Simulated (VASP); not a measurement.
# P8Au8O31 (a cell with a defect) in VASP: notebook

The runs below take P8Au8O31 (a cell with a defect) through single point, with LDA.

All numbers are computed with VASP 6.6.1; they aren't measurements. Logs are shortened: lines on timing, memory, paths and dates and some standing lists are left out, and cuts for length are marked.

## (1) The cell of the first run

The cell holds a defect, 47 atoms: a = 9.450 Å, b = 10.125 Å, c = 9.510 Å, α = 57.44°, β = 74.89°, γ = 58.01°.

## (2) Single point, LDA

File INCAR:

```
ALGO = Normal
EDIFF = 1E-6
ENCUT = 520
ISIF = 2
ISMEAR = -1
LASPH = True
LCHARG = True
LELF = True
LREAL = Auto
LVHAR = True
LWAVE = False
NBANDS = 186
NELM = 80
PREC = Accurate
SIGMA = 0.01
```

File KPOINTS:

```
k-points
0
Gamma
  1 1 1
```

File POSCAR:

```
P8Au8O31
1.0
   -0.9852995200      5.5703842900      7.5704533400
    6.7228278400      0.0000000000      7.5703317800
    7.7081273600      5.5703842900     -0.0001215600
P Au O
8 8 31
Direct
    0.1643748243      0.0855047361      0.4135229685
    0.1657626650      0.0865952465      0.9264585795
    0.6641930492      0.5870439210      0.3979236611
    0.6457446847      0.5921461228      0.8954873161
    0.3307531616      0.4149111879      0.0677790585
    0.3749854526      0.4128456962      0.6082799082
    0.8367811837      0.9124555638      0.0860059914
    0.8390636400      0.9142439169      0.5957784201
   -0.0021653859      0.5016461403      0.2361372284
    0.0082708753      0.4978969660      0.7795360919
    0.4994381488     -0.0018125822      0.2458199964
    0.5037024028     -0.0018816988      0.7619921149
    0.0019240958     -0.0106553366      0.2579895376
   -0.0007489401      0.0116072661      0.7523282635
    0.4909408438      0.5047465947      0.2391500892
    0.4909517187      0.4882452274      0.7222612643
    0.1470139309      0.9323910043      0.0883940133
    0.1487219470      0.9444700918      0.5894648032
    0.6235759351      0.4478402040      0.0677045237
    0.6608839655      0.4294262691      0.5656301358
    0.3341273572      0.0817313878      0.3928336953
    0.3429707614      0.0633844451      0.9195505736
    0.8317158781      0.5867916165      0.3795371608
    0.8112150956      0.5901140903      0.8966375670
    0.3550181181      0.5513141206      0.4201339476
    0.3326958397      0.5536905317      0.8848356052
    0.8559942710      0.0568100354      0.4214801234
    0.8518155969      0.0671427968      0.9218385035
    0.1626361856      0.4129723372      0.0929559635
    0.2113665135      0.4057910299      0.6695070983
    0.6665825915      0.9191172931      0.0979334009
    0.6661344905      0.9265611718      0.6083221791
    0.1628645603      0.0404515502      0.2831224097
    0.1468615744      0.0814558950      0.7739137968
    0.6503143200      0.5650054526      0.2542872257
    0.6480081811      0.5506622327      0.7643820385
    0.0203404546      0.2654955102      0.3966609349
    0.0382069312      0.2571066907      0.9385089383
    0.5229792263      0.7592553753      0.4001703366
    0.5015596183      0.7716194753      0.8833627470
    0.3308361299      0.4601783171      0.1991711911
    0.8450630976      0.9320070556      0.2333598002
    0.8463919952      0.9480905974      0.7320260922
    0.4768780435      0.2346777090      0.0865595977
    0.5090317732      0.2251784890      0.6355011267
    0.9751629486      0.7401740547      0.0821843138
    0.9785635390      0.7343035344      0.6087631891
```

Potentials or basis: VASP PAW LDA potentials, release 64 (P, Au, O).

Run with:

```bash
$ cat potpaw_LDA.64/P/POTCAR potpaw_LDA.64/Au/POTCAR potpaw_LDA.64/O/POTCAR > POTCAR
$ mpirun -np 1 vasp_gam > vasp.out
```

OUTCAR:

```text
EDIFF = 1E-6
   ENCUT = 520
   ISIF = 2
   ISMEAR = -1
   LASPH = True
   LREAL = Auto
   NELM = 80
   PREC = Accurate

 ion  position               nearest neighbor table
   1  0.164  0.086  0.414-  37 1.54  33 1.54  18 1.54  21 1.55  11 3.04  14 3.07   9 3.13  13 3.13

   2  0.166  0.087  0.926-  34 1.54  38 1.54  17 1.55  22 1.55  13 3.01  12 3.05  10 3.12  14 3.13

   3  0.664  0.587  0.398-  20 1.54  39 1.54  35 1.54  23 1.55  16 3.00   9 3.01  11 3.11  15 3.12

   4  0.646  0.592  0.895-  36 1.51  40 1.55  24 1.56  19 1.56  15 3.06  10 3.09  12 3.12  16 3.27

   5  0.331  0.415  0.068-  44 1.54  26 1.54  41 1.55  29 1.55   9 3.03  16 3.10  11 3.13  15 3.18

   6  0.375  0.413  0.608-  30 1.53  45 1.54  25 1.55  16 2.31  15 3.15  12 3.19
   7  0.837  0.912  0.086-  46 1.54  42 1.54  28 1.55  31 1.55  14 3.02  11 3.03   9 3.11  13 3.12

   8  0.839  0.914  0.596-  43 1.53  47 1.54  27 1.55  32 1.55  12 3.04  13 3.05  10 3.13  14 3.13

   9  0.998  0.502  0.236-  23 1.94  37 1.95  29 1.95  46 1.96   3 3.01   5 3.03   7 3.11   1 3.13

  10  0.008  0.498  0.780-  30 1.94  24 1.94  47 1.95  38 1.96   4 3.09   2 3.12   8 3.13
  11  0.499  0.998  0.246-  44 1.95  31 1.96  39 1.96  21 1.96   7 3.03   1 3.04   3 3.11   5 3.13

  12  0.504  0.998  0.762-  40 1.94  22 1.95  32 1.95  45 1.96   8 3.04   2 3.05   4 3.12   6 3.19

  13  0.002  0.989  0.258-  33 1.95  27 1.95  17 1.96  42 1.96   2 3.01   8 3.05   7 3.12   1 3.13

  14  0.999  0.012  0.752-  43 1.95  28 1.96  18 1.96  34 1.96   7 3.02   1 3.07   2 3.13   8 3.13

  15  0.491  0.505  0.239-  19 1.93  35 1.96  41 1.96  25 1.98   4 3.06   3 3.12   6 3.15   5 3.18

  16  0.491  0.488  0.722-  20 1.96  26 1.98  36 2.08   6 2.31   3 3.00   5 3.10   4 3.27
  17  0.147  0.932  0.088-   2 1.55  13 1.96
  18  0.149  0.944  0.589-   1 1.54  14 1.96
  19  0.624  0.448  0.068-   4 1.56  15 1.93
  20  0.661  0.429  0.566-   3 1.54  16 1.96
  21  0.334  0.082  0.393-   1 1.55  11 1.96
  22  0.343  0.063  0.920-   2 1.55  12 1.95
[... 23 lines left out ...]
  46  0.975  0.740  0.082-   7 1.54   9 1.96
  47  0.979  0.734  0.609-   8 1.54  10 1.95

  LATTYP: Found a base centered monoclinic cell.
 ALAT       =    15.2686055574
 B/A-ratio  =     0.7296519999
 C/A-ratio  =     0.6630953499
 COS(beta)  =    -0.6557684473

  Lattice vectors:

 A1 = (   0.9852995200,  -5.5703842900,  -7.5704533400)
 A2 = (   0.9852995200,   5.5703842900,  -7.5704533400)
 A3 = (   6.7228278400,   0.0000000000,   7.5703317800)

Analysis of symmetry for initial positions (statically):
=====================================================================
 Subroutine PRICEL returns:
 Original cell was already a primitive cell.

 Routine SETGRP: Setting up the symmetry group for a
 base centered monoclinic supercell.

 Subroutine GETGRP returns: Found  1 space group operations
 (whereof  1 operations were pure point group operations)
 out of a pool of  4 trial point group operations.

The static configuration has the point symmetry C_1 .

Analysis of symmetry for dynamics (positions and initial velocities):
=====================================================================
 Subroutine PRICEL returns:
 Original cell was already a primitive cell.

 Routine SETGRP: Setting up the symmetry group for a
 base centered monoclinic supercell.

 Subroutine GETGRP returns: Found  1 space group operations
 (whereof  1 operations were pure point group operations)
 out of a pool of  4 trial point group operations.

The dynamic configuration has the point symmetry C_1 .

 Subroutine INISYM returns: Found  1 space group operations
 (whereof  1 operations are pure point group operations),
 and found     1 'primitive' translations

----------------------------------------------------------------------------------------

                                     Primitive cell

  volume of cell :     650.1073

  direct lattice vectors                    reciprocal lattice vectors
    -0.985299520  5.570384290  7.570453340    -0.064865690  0.089760414  0.057603930
     6.722827840  0.000000000  7.570331780     0.064867773 -0.089760414  0.074488827
     7.708127360  5.570384290 -0.000121560     0.064865690  0.089760414 -0.057603930

  length of vectors
     9.450489937 10.124541344  9.510226525     0.124830695  0.133466644  0.124830695

  position of ions in fractional coordinates (direct lattice)
     0.164374824  0.085504736  0.413522968
     0.165762665  0.086595247  0.926458580
     0.664193049  0.587043921  0.397923661
     0.645744685  0.592146123  0.895487316
     0.330753162  0.414911188  0.067779059
     0.374985453  0.412845696  0.608279908
[... 39 lines left out ...]
     0.975162949  0.740174055  0.082184314
     0.978563539  0.734303534  0.608763189

  ion indices of the primitive-cell ions
   primitive index   ion index
                 1           1
                 2           2
                 3           3
                 4           4
                 5           5
                 6           6
[... 39 lines left out ...]
                46          46
                47          47

----------------------------------------------------------------------------------------

 KPOINTS: k-points

Automatic generation of k-mesh.
 Grid dimensions read from file:
 generate k-points for:    1    1    1

 Generating k-lattice:

  Cartesian coordinates                     Fractional coordinates (reciprocal lattice)
    -0.064865690  0.089760414  0.057603930     1.000000000 -0.000000000 -0.000000000
     0.064867773 -0.089760414  0.074488827    -0.000000000  1.000000000  0.000000000
     0.064865690  0.089760414 -0.057603930     0.000000000  0.000000000  1.000000000

  Length of vectors
     0.124830695  0.133466644  0.124830695

  Shift w.r.t. Gamma in fractional coordinates (k-lattice)
     0.000000000  0.000000000  0.000000000

 Subroutine IBZKPT returns following result:
 ===========================================

 Found      1 irreducible k-points:

 Following reciprocal coordinates:
            Coordinates               Weight
  0.000000  0.000000  0.000000      1.000000
   k-points           NKPTS =      1   k-points in BZ     NKDIM =      1   number of bands    NBANDS=    186
   number of dos      NEDOS =    301   number of ions     NIONS =     47
   total plane-waves  NPLWV = 403200
   dimension x,y,z NGX =    70 NGY =   80 NGZ =   72
   dimension x,y,z NGXF=   140 NGYF=  160 NGZF=  144
   ions per type =               8   8  31
   NGX,Y,Z   is equivalent  to a cutoff of  12.31, 13.14, 12.59 a.u.
   NGXF,Y,Z  is equivalent  to a cutoff of  24.63, 26.27, 25.17 a.u.
 SYSTEM =  unknown system
   PREC   = accura    normal or accurate (medium, high low for compatibility)
   ISTART =      0    job   : 0-new  1-cont  2-samecut
   ICHARG =      2    charge: 1-file 2-atom 10-const
   ISPIN  =      1    spin polarized calculation?
   LNONCOLLINEAR =      F non collinear calculations
   LSORBIT =      F    spin-orbit coupling
   LASPH  =      T    aspherical Exc in radial PAW
   ENCUT  =  520.0 eV  38.22 Ry    6.18 a.u.  17.57 18.82 17.68*2*pi/ulx,y,z
   NELM   =     80;   NELMIN=  2; NELMDL= -5     # of ELM steps
   EDIFF  = 0.1E-05   stopping-criterion for ELM
   LREAL  =      T    real-space projection
   EDIFFG = 0.1E-04   stopping-criterion for IOM
   NSW    =      0    number of steps for IOM
   IBRION =     -1    ionic relax: 0-MD 1-quasi-New 2-CG
   NFREE  =      0    steps in history (QN), initial steepest desc. (CG)
   ISIF   =      2    stress and relaxation
   ISYM   =      2    0-nonsym 1-usesym 2-fastsym
   POTIM  = 0.5000    time-step for ionic-motion
   TEBEG  =    0.0;   TEEND  =   0.0 temperature during run
   PSTRESS=    0.0 pullay stress
   NELECT =     314.0000    total number of electrons
   NUPDOWN=      -1.0000    fix difference up-down
   EMIN   =  10.00;   EMAX   =-10.00  energy-range for DOS
   EFERMI =   0.00;   METHOD = LEGACY
   ISMEAR =    -1;   SIGMA  =   0.01  broadening in eV -4-tet -1-fermi 0-gaus
   EFERMI_NEDOS =   21; number of points for ismear=-14 and -15
   IALGO  =     38    algorithm
   IMIX   =      4    mixing-type and parameters
     AMIX     =   0.40;   BMIX     =  1.00
     AMIX_MAG =   1.60;   BMIX_MAG =  1.00
  volume/ion in A,a.u.               =      13.83        93.34
  Fermi-wavevector in a.u.,A,eV,Ry     =   1.284467  2.427291 22.447655  1.649856
  Thomas-Fermi vector in A             =   2.416659
   LORBIT       =      0    0 simple, 1 ext, 2 COOP (PROOUT), +10 PAW based schemes
   GGA     = CA    functional components
   LHFCALC =     F    Hartree Fock is set to
   AEXX    =    0.0000 exact exchange contribution
   IVDW    =     0    specifies the selected vdW correction
   LEPSILON=     F    determine dielectric tensor
   LRPA    =     F    only Hartree local field effects (RPA)
 non-spin polarized calculation
  energy-cutoff  :      520.00
  volume of cell :      650.11
 maximum number of plane-waves:      8765
 NGX is ok and might be reduce to    70
   NGX = 35   NGY = 37   NGZ = 35

 number of electron     314.0000015 magnetization

 Free energy of the ion-electron system (eV)
  ---------------------------------------------------
  ext. energy  EPLUGINS =         0.00000000
  ---------------------------------------------------
  free energy    TOTEN  =      -322.77096461 eV

  energy without entropy =     -322.77096461  energy(sigma->0) =     -322.77096461

 E-fermi :   1.9452     XC(G=0): -10.0856

 val. band max:        1.7066544227   @ k =   0.0000   0.0000   0.0000
 cond. band min:       3.6574210927   @ k =   0.0000   0.0000   0.0000
 fundamental gap:      1.9507666700
 Fermi energy:         1.9452350239

 k-point     1 :       0.0000    0.0000    0.0000
  band No.  band energies     occupation
      1     -19.5953      2.00000
      2     -19.4184      2.00000
      3     -19.3031      2.00000
      4     -19.2527      2.00000
      5     -19.2184      2.00000
      6     -19.1814      2.00000
[... 161 lines left out ...]
    168       8.1241      0.00000
    169       8.3296      0.00000
 [bands above 169 left out]

------------------------ aborting loop because EDIFF is reached ----------------------------------------

  FORCE on cell =-STRESS in cart. coord.  units (eV):
  Direction    XX          YY          ZZ          XY          YZ          ZX
  --------------------------------------------------------------------------------------
  -------------------------------------------------------------------------------------
  Total        2.7021272     -2.4321793      0.3160652     -2.0437400     -2.3401709     -3.2320320
  in kB        6.6593424     -5.9940607      0.7789369     -5.0367593     -5.7673077     -7.9652830
  external PRESSURE =       0.4814062 kB  Pullay stress =       0.0000000 kB

 VOLUME and BASIS-vectors are now :
 -----------------------------------------------------------------------------
  energy-cutoff  :      520.00
  volume of cell :      650.11
      direct lattice vectors                 reciprocal lattice vectors
    -0.985299520  5.570384290  7.570453340    -0.064865690  0.089760414  0.057603930
     6.722827840  0.000000000  7.570331780     0.064867773 -0.089760414  0.074488827
     7.708127360  5.570384290 -0.000121560     0.064865690  0.089760414 -0.057603930

 POSITION                                       TOTAL-FORCE (eV/Angst)
 -----------------------------------------------------------------------------------
      3.60036      3.21911      1.89164        -0.056813      0.249631      0.020952
      7.56010      6.08409      1.91034        -0.039408      0.589371      0.137470
      6.35941      5.91640      9.47231         0.017261      0.078808      0.101269
     10.24717      8.58525      9.37121         0.117593      0.212110      0.093637
      2.98594      2.21998      5.64496        -0.089267     -0.237487     -0.021287
      7.09472      5.47717      5.96411         0.086992     -0.039242     -0.111501
[... 39 lines left out ...]
      4.64872      5.88983     12.98578         0.042891     -0.067620      0.139741
      8.66484      8.84202     12.96702         0.056547     -0.027936      0.198248
 -----------------------------------------------------------------------------------
    total drift:                               -0.001484     -0.001501     -0.011395

  FREE ENERGIE OF THE ION-ELECTRON SYSTEM (eV)
  ---------------------------------------------------
  free  energy   TOTEN  =      -322.7709646092 eV

  energy  without entropy=     -322.7709646092  energy(sigma->0) =     -322.77096461
```

Run time: 2.5 min. Hardware: 1 thread of Intel Xeon 6975P-C (Granite Rapids), shared host; peak memory 0.56 GiB.

What came out:

- Free energy: -322.7710 eV
- Pressure: 0.0 GPa
- Largest force: 0.606 eV/Å
- Band gap on the k mesh: 1.95 eV

Forces in eV/Å, atoms in the order of the input:
```
P   -0.057  0.250  0.021
P   -0.039  0.589  0.137
P    0.017  0.079  0.101
P    0.118  0.212  0.094
P   -0.089 -0.237 -0.021
P    0.087 -0.039 -0.112
P    0.042 -0.257 -0.037
P    0.011 -0.511 -0.075
Au  -0.033  0.003 -0.007
Au  -0.017  0.029  0.030
Au  -0.002 -0.015  0.005
Au  -0.027 -0.003  0.007
Au  -0.018  0.000 -0.002
Au   0.015  0.002  0.016
Au   0.059  0.017 -0.025
Au  -0.149 -0.118 -0.184
O   -0.216 -0.106  0.189
O   -0.190 -0.067  0.189
O   -0.237 -0.122  0.185
O   -0.148 -0.044  0.175
O    0.235 -0.094 -0.262
O    0.276 -0.167 -0.344
O    0.226 -0.071 -0.256
O    0.177 -0.106 -0.257
O    0.141  0.065 -0.166
O    0.205  0.135 -0.171
O    0.252  0.130 -0.196
O    0.173  0.040 -0.199
O   -0.189  0.059  0.201
O   -0.218  0.047  0.293
O   -0.220  0.094  0.263
O   -0.263  0.148  0.313
O    0.080  0.090  0.149
O    0.031 -0.034  0.136
O    0.054  0.138  0.140
O    0.099  0.105  0.103
O   -0.046  0.085 -0.134
O   -0.047 -0.032 -0.210
O   -0.077  0.161 -0.163
O   -0.103  0.126 -0.207
O   -0.034 -0.103 -0.121
O   -0.065 -0.086 -0.144
O   -0.056  0.007 -0.140
O    0.061 -0.130  0.146
O    0.084 -0.172  0.203
O    0.043 -0.068  0.140
O    0.057 -0.028  0.198
```

Levels at points of the mesh, in eV from the valence-band top:
| k point | band 154 | band 155 | band 156 | band 157 | band 158 | band 159 | band 160 | band 161 |
| --- | --- | --- | --- | --- | --- | --- | --- | --- |
| (0.00, 0.00, 0.00) | -0.31 | -0.15 | -0.13 | 0.00 | 1.95 | 1.99 | 2.12 | 2.19 |

Caveat: the k points lie up to 0.82 Å⁻¹ apart, too coarse for converged energies, forces and pressures; spin-orbit coupling is left out, which moves the levels of the heavy elements.

(Continued in part 2 of 2.)
